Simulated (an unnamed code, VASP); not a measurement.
# Cross-check of LaBiS2O between VASP and the unnamed code, part 3 of 3

Wanted: the spread between two codes on one cell, functional and k mesh.

VASP 6.6.1 and the unnamed code.

So far. Step 2 (VASP: band structure, PBE): The run ends at a pressure of 1.30 GPa, with forces up to 0.45 eV/Å. Step 5 (VASP: band structure, r2SCAN): The run ends at a pressure of 0.24 GPa, with forces up to 0.39 eV/Å.

**9. VASP: band structure, LDA, spin-orbit coupling**

Level of this step: LDA, spin-orbit coupling; plane waves and PAW (Bi_d, La, S, O) (VASP).

The same cell, functional (in two slightly different forms), mesh and smearing now go to VASP, with its own data sets and cutoff.

Contents of INCAR:

```
SYSTEM = LaBiS2O
PREC = Accurate
ENCUT = 460
EDIFF = 1E-06
NELM = 100
ISMEAR = 0
SIGMA = 0.03
LREAL = .FALSE.
ALGO = Normal
GGA = CA
LNONCOLLINEAR = .TRUE.
MAGMOM = 0 0 0 0 0 0 0 0 0 0 0 0 0 0 0 0 0 0 0 0 0 0 0 0 0 0 0 0 0 0
NBANDS = 108
GGA_COMPAT = .FALSE.
LASPH = .TRUE.
LSORBIT = .TRUE.
LMAXMIX = 6
LORBIT = 11
LWAVE = .FALSE.
LCHARG = .FALSE.
KPAR = 4
NCORE = 4
```

Contents of POSCAR:

```
LaBiS2O
1.0
    4.0646000000      0.0000000000      0.0000000000
    0.0000000000      4.0646000000      0.0000000000
    0.0000000000      0.0000000000     13.8614000000
Bi La S O
2 2 4 2
Direct
    0.5000000000      0.0000000000      0.1314327886
    0.0000000000      0.5000000000      0.8685672114
    0.0000000000      0.5000000000      0.4126418739
    0.5000000000      0.0000000000      0.5873581261
    0.5000000000      0.0000000000      0.3115565074
    0.0000000000      0.5000000000      0.6884434926
    0.0000000000      0.5000000000      0.1096935560
    0.5000000000      0.0000000000      0.8903064440
    0.5000000000      0.5000000000      0.5000000000
    0.0000000000      0.0000000000      0.5000000000
```

Contents of KPOINTS:

```
Automatic mesh
0
Gamma
4 4 2
0 0 0
```

Contents of KPOINTS_OPT:

```
Line mode
8
Line-mode
Reciprocal
  0.00000000   0.00000000   0.00000000 GAMMA
  0.00000000   0.50000000   0.00000000 X

  0.00000000   0.50000000   0.00000000 X
  0.50000000   0.50000000   0.00000000 M

  0.50000000   0.50000000   0.00000000 M
  0.00000000   0.00000000   0.00000000 GAMMA

  0.00000000   0.00000000   0.00000000 GAMMA
  0.00000000   0.00000000   0.50000000 Z

  0.00000000   0.00000000   0.50000000 Z
  0.00000000   0.50000000   0.50000000 R

  0.00000000   0.50000000   0.50000000 R
  0.50000000   0.50000000   0.50000000 A

  0.50000000   0.50000000   0.50000000 A
  0.00000000   0.00000000   0.50000000 Z

  0.00000000   0.50000000   0.00000000 X
  0.00000000   0.50000000   0.50000000 R

  0.50000000   0.50000000   0.00000000 M
  0.50000000   0.50000000   0.50000000 A
```

PAW data sets: Bi_d, La, S and O (LDA family, release 64).

Launch:

```bash
> mpirun -np 16 vasp_ncl
```

Numbers of over 12 decimals in the logs are rounded to 6 here.

The program printed:

```text
[banner, memory and clock lines left out]
running   16 mpi-ranks, on    1 nodes
[...]
LDA part: xc-table for (Slater(with rela. corr.)+CA(PZ))
 , standard interpolation
 POSCAR, INCAR and KPOINTS ok, starting setup
[...]
entering main loop
       N       E                     dE             d eps       ncg     rms          rms(c)
DAV:   1     0.114688433050E+04    0.11469E+04   -0.33066E+04  2676   0.201E+03
DAV:   2     0.305151198078E+03   -0.84173E+03   -0.78097E+03  2664   0.526E+02
DAV:   3     0.109582287140E+02   -0.29419E+03   -0.27766E+03  3216   0.280E+02
DAV:   4    -0.647349445118E+02   -0.75693E+02   -0.70238E+02  4108   0.126E+02
[...]
DAV:  16    -0.702069767203E+02    0.11890E-04   -0.10914E-04  4608   0.674E-02    0.922E-03
DAV:  17    -0.702069791324E+02   -0.24121E-05   -0.34620E-05  4160   0.319E-02    0.541E-03
DAV:  18    -0.702069787447E+02    0.38777E-06   -0.42606E-06  3576   0.160E-02
   1 F= -.70206979E+02 E0= -.70206979E+02  d E =-.662892E-15  mag=    -0.0000     0.0000     0.0000
 Start KPOINTS_OPT (optional k-point list driver)
k-point batch [1-12\72]
       N       E                     dE             ncg
DAV:   1     0.776757371262E+04   -0.78474E+04     2668
DAV:   2    -0.241390034682E+04   -0.10181E+05     2768
DAV:   3    -0.565536766796E+04   -0.32415E+04     3196
DAV:   4    -0.650986152524E+04   -0.85449E+03     4256
[...]
DAV:  16    -0.665604588843E+04   -0.10145E-04     2488
DAV:  17    -0.665604589130E+04   -0.28651E-05     2296
DAV:  18    -0.665604589216E+04   -0.85854E-06     2152
[...]
k-point batch [61-72\72]
       N       E                     dE             ncg
DAV:   1     0.748594413433E+04   -0.23117E+05     2668
DAV:   2    -0.257880337301E+04   -0.10065E+05     2776
DAV:   3    -0.579451692190E+04   -0.32157E+04     3208
DAV:   4    -0.664474674972E+04   -0.85023E+03     4112
[...]
DAV:  16    -0.677500621449E+04   -0.49712E-05     2272
DAV:  17    -0.677500621579E+04   -0.12983E-05     2208
DAV:  18    -0.677500621614E+04   -0.35204E-06     2136
```

Parts of OUTCAR (step 9):

```text
  Total       -6.2729330     -6.2729330     -3.4114766      0.0000000      0.0000000     -0.0000000
  in kB      -43.8872643    -43.8872643    -23.8676830      0.0000000      0.0000000     -0.0000000
  external PRESSURE =     -37.2140705 kB  Pullay stress =       0.0000000 kB

 POSITION                                       TOTAL-FORCE (eV/Angst)
 -----------------------------------------------------------------------------------
      2.03230      0.00000      1.82184         0.000000      0.000000     -0.065797
      0.00000      2.03230     12.03956        -0.000000      0.000000      0.065797
      0.00000      2.03230      5.71979         0.000000      0.000000     -0.061357
      2.03230      0.00000      8.14161        -0.000000     -0.000000      0.061357
      2.03230      0.00000      4.31861         0.000000      0.000000      0.092553
      0.00000      2.03230      9.54279         0.000000     -0.000000     -0.092553
      0.00000      2.03230      1.52051         0.000000     -0.000000     -0.003209
      2.03230      0.00000     12.34089         0.000000      0.000000      0.003209
      2.03230      2.03230      6.93070         0.000000     -0.000000      0.000000
      0.00000      0.00000      6.93070        -0.000000      0.000000      0.000000
 -----------------------------------------------------------------------------------
    total drift:                                0.000000     -0.000000      0.000000

  FREE ENERGIE OF THE ION-ELECTRON SYSTEM (eV)
  ---------------------------------------------------
  free  energy   TOTEN  =       -70.2069787447 eV

  energy  without entropy=      -70.2069787447  energy(sigma->0) =      -70.20697874

 magnetization (x)
# of ion       s       p       d       f       tot
--------------------------------------------------
    1        0.000   0.000   0.000   0.000   0.000
    2       -0.000   0.000   0.000   0.000   0.000
    3        0.000   0.000   0.000   0.000   0.000
    4        0.000  -0.000   0.000   0.000  -0.000
    5        0.000   0.000   0.000   0.000   0.000
    6        0.000  -0.000   0.000   0.000  -0.000
    7        0.000   0.000   0.000   0.000   0.000
    8        0.000   0.000   0.000   0.000   0.000
    9        0.000   0.000   0.000   0.000   0.000
   10        0.000   0.000   0.000   0.000   0.000
--------------------------------------------------
tot         -0.000   0.000   0.000   0.000   0.000

 magnetization (y)
# of ion       s       p       d       f       tot
--------------------------------------------------
    1        0.000  -0.000   0.000   0.000  -0.000
    2        0.000  -0.000   0.000   0.000  -0.000
    3        0.000   0.000   0.000   0.000   0.000
    4        0.000   0.000   0.000   0.000   0.000
    5        0.000   0.000   0.000   0.000   0.000
    6        0.000   0.000   0.000   0.000   0.000
    7       -0.000  -0.000   0.000   0.000  -0.000
    8        0.000   0.000   0.000   0.000   0.000
    9       -0.000   0.000   0.000   0.000  -0.000
   10       -0.000   0.000   0.000   0.000  -0.000
--------------------------------------------------
tot         -0.000  -0.000   0.000   0.000  -0.000

 magnetization (z)
# of ion       s       p       d       f       tot
--------------------------------------------------
    1       -0.000   0.000  -0.000   0.000  -0.000
    2        0.000   0.000  -0.000   0.000  -0.000
    3       -0.000   0.000   0.000   0.000  -0.000
    4       -0.000   0.000   0.000  -0.000  -0.000
    5        0.000  -0.000   0.000   0.000  -0.000
    6        0.000  -0.000   0.000   0.000  -0.000
    7       -0.000   0.000   0.000   0.000  -0.000
    8       -0.000   0.000   0.000   0.000  -0.000
    9        0.000   0.000   0.000   0.000   0.000
   10        0.000   0.000   0.000   0.000   0.000
--------------------------------------------------
tot          0.000   0.000  -0.000   0.000   0.000

[... 1 part as in an earlier step ...]

[... 2 further parts left out ...]
[key lines of the parts left out:]
E-fermi :   5.1831
```

VASP adds spin-orbit coupling inside the spheres on scalar-relativistic partial waves, which describe the 6p1/2 states imperfectly, so such gaps can be off by a tenth of an eV or more.

**10. Comparison**

What differs besides the data sets and the points named for the pairs above, as far as they apply: spin-orbit coupling enters by fully relativistic files in the unnamed code and inside the spheres in VASP; the two LDA forms differ slightly; the unnamed code makes its cores anew for this functional, VASP keeps those of its LDA data sets. Total energies have different zeros and are not compared.

Both answers:

| quantity | unnamed code | VASP | difference |
| --- | --- | --- | --- |
| pressure (GPa) | -3.60 | -3.72 | +0.12 |
| gap over the path points (eV) | 0.469 | 0.526 | -0.057 |

Forces (eV/Å; atoms numbered as in POSCAR):

| atom | unnamed code x, y, z | VASP x, y, z |
| --- | --- | --- |
| Bi1 | 0.000, 0.000, -0.065 | 0.000, 0.000, -0.066 |
| Bi2 | 0.000, 0.000, 0.065 | 0.000, 0.000, 0.066 |
| La3 | 0.000, 0.000, -0.059 | 0.000, 0.000, -0.061 |
| La4 | 0.000, 0.000, 0.059 | 0.000, 0.000, 0.061 |
| S5 | 0.000, 0.000, 0.092 | 0.000, 0.000, 0.093 |
| S6 | 0.000, 0.000, -0.092 | 0.000, 0.000, -0.093 |
| S7 | 0.000, 0.000, 0.010 | 0.000, 0.000, -0.003 |
| S8 | 0.000, 0.000, -0.010 | 0.000, 0.000, 0.003 |
| O9 | 0.000, 0.000, 0.000 | 0.000, 0.000, 0.000 |
| O10 | 0.000, 0.000, 0.000 | 0.000, 0.000, 0.000 |

Levels at points of the path, from each program's valence-band top (eV; 8 filled, then empty):

| k (reciprocal lattice) | unnamed code | VASP |
| --- | --- | --- |
| 0.000 0.000 0.000 | -0.58 -0.58 -0.46 -0.46 -0.19 -0.19 -0.07 -0.07 2.98 2.98 3.22 3.22 3.29 3.29 | -0.56 -0.56 -0.44 -0.44 -0.17 -0.17 -0.05 -0.05 3.11 3.11 3.28 3.28 3.33 3.33 |
| 0.000 0.143 0.000 | -0.61 -0.61 -0.50 -0.50 -0.28 -0.28 -0.17 -0.17 2.57 2.57 2.89 2.89 3.54 3.54 | -0.60 -0.60 -0.49 -0.49 -0.26 -0.26 -0.15 -0.15 2.68 2.68 3.02 3.02 3.54 3.54 |
| 0.000 0.286 0.000 | -0.75 -0.75 -0.51 -0.51 -0.40 -0.40 -0.31 -0.31 1.55 1.55 1.91 1.91 2.82 2.82 | -0.74 -0.74 -0.51 -0.51 -0.39 -0.39 -0.30 -0.30 1.64 1.64 2.01 2.01 2.80 2.80 |
| 0.000 0.429 0.000 | -0.77 -0.77 -0.66 -0.66 -0.35 -0.35 0.00 0.00 0.52 0.52 0.87 0.87 1.88 1.88 | -0.75 -0.75 -0.66 -0.66 -0.34 -0.34 0.00 0.00 0.59 0.59 0.93 0.93 1.85 1.85 |
| 0.000 0.500 0.000 | -0.70 -0.70 -0.70 -0.70 -0.03 -0.03 -0.03 -0.03 0.47 0.47 0.47 0.47 1.80 1.80 | -0.70 -0.70 -0.70 -0.70 -0.01 -0.01 -0.01 -0.01 0.53 0.53 0.53 0.53 1.78 1.78 |
| 0.071 0.500 0.000 | -0.74 -0.74 -0.74 -0.74 -0.29 -0.29 -0.09 -0.09 0.78 0.78 0.90 0.90 2.18 2.18 | -0.74 -0.74 -0.74 -0.74 -0.28 -0.28 -0.10 -0.10 0.85 0.85 0.94 0.94 2.16 2.16 |
| 0.286 0.500 0.000 | -1.17 -1.17 -1.12 -1.12 -0.75 -0.75 -0.71 -0.71 2.71 2.71 3.00 3.00 3.73 3.73 | -1.16 -1.16 -1.11 -1.11 -0.75 -0.75 -0.71 -0.71 2.79 2.79 3.10 3.10 3.73 3.73 |
| 0.429 0.500 0.000 | -1.32 -1.32 -1.30 -1.30 -0.75 -0.75 -0.73 -0.73 3.18 3.18 3.36 3.36 4.09 4.09 | -1.30 -1.30 -1.29 -1.29 -0.75 -0.75 -0.73 -0.73 3.27 3.27 3.45 3.45 4.06 4.06 |
| 0.429 0.429 0.000 | -1.36 -1.36 -1.20 -1.20 -0.77 -0.77 -0.72 -0.72 3.11 3.11 3.35 3.35 4.07 4.07 | -1.35 -1.35 -1.18 -1.18 -0.77 -0.77 -0.72 -0.72 3.19 3.19 3.44 3.44 4.05 4.05 |
| 0.286 0.286 0.000 | -1.07 -1.07 -0.80 -0.80 -0.54 -0.54 -0.35 -0.35 1.87 1.87 2.08 2.08 3.52 3.52 | -1.06 -1.06 -0.78 -0.78 -0.53 -0.53 -0.35 -0.35 1.93 1.93 2.15 2.15 3.52 3.52 |

The forces differ by 3.5 meV/Å r.m.s., which is 10.4 % of the r.m.s. force of 0.03 eV/Å (both taken over all components). Among the levels compared (up to four filled and three empty ones at each point), filled levels agree within 19 meV and empty ones within 133 meV. The unnamed code's pressure holds a Pulay correction of 0.15 GPa; VASP's holds none.

**11. What came out**

```json
{"difference in gap over the path points (band structure, PBE)": "-0.0021 eV", "difference in gap over the path points (band structure, r2SCAN)": "-0.0011 eV", "r.m.s. force difference (band structure, r2SCAN)": "9.0 meV/Å", "difference in gap over the path points (band structure, LDA, spin-orbit coupling)": "-0.057 eV"}
```

The r.m.s. force difference is 9.0 meV/Å (band structure, r2SCAN), within the 12 meV/Å picked in this series as the mark of a large difference. 1 further run on this material is not shown. How closely two codes agree says nothing of how well the functional describes the real material.

[Lines on the potential files, build, host, timing and source positions are cut from VASP's logs without a mark.]

[Logs are printed without paths, hosts, clocks, repeated set-up lines and the standing remarks that a program may print on its own settings, such as how far it seeks lower states.]

[Hosts, paths, dates, database ids (printed as entryN), source tags and the programs' standing remarks are cut or masked in the printed files.]
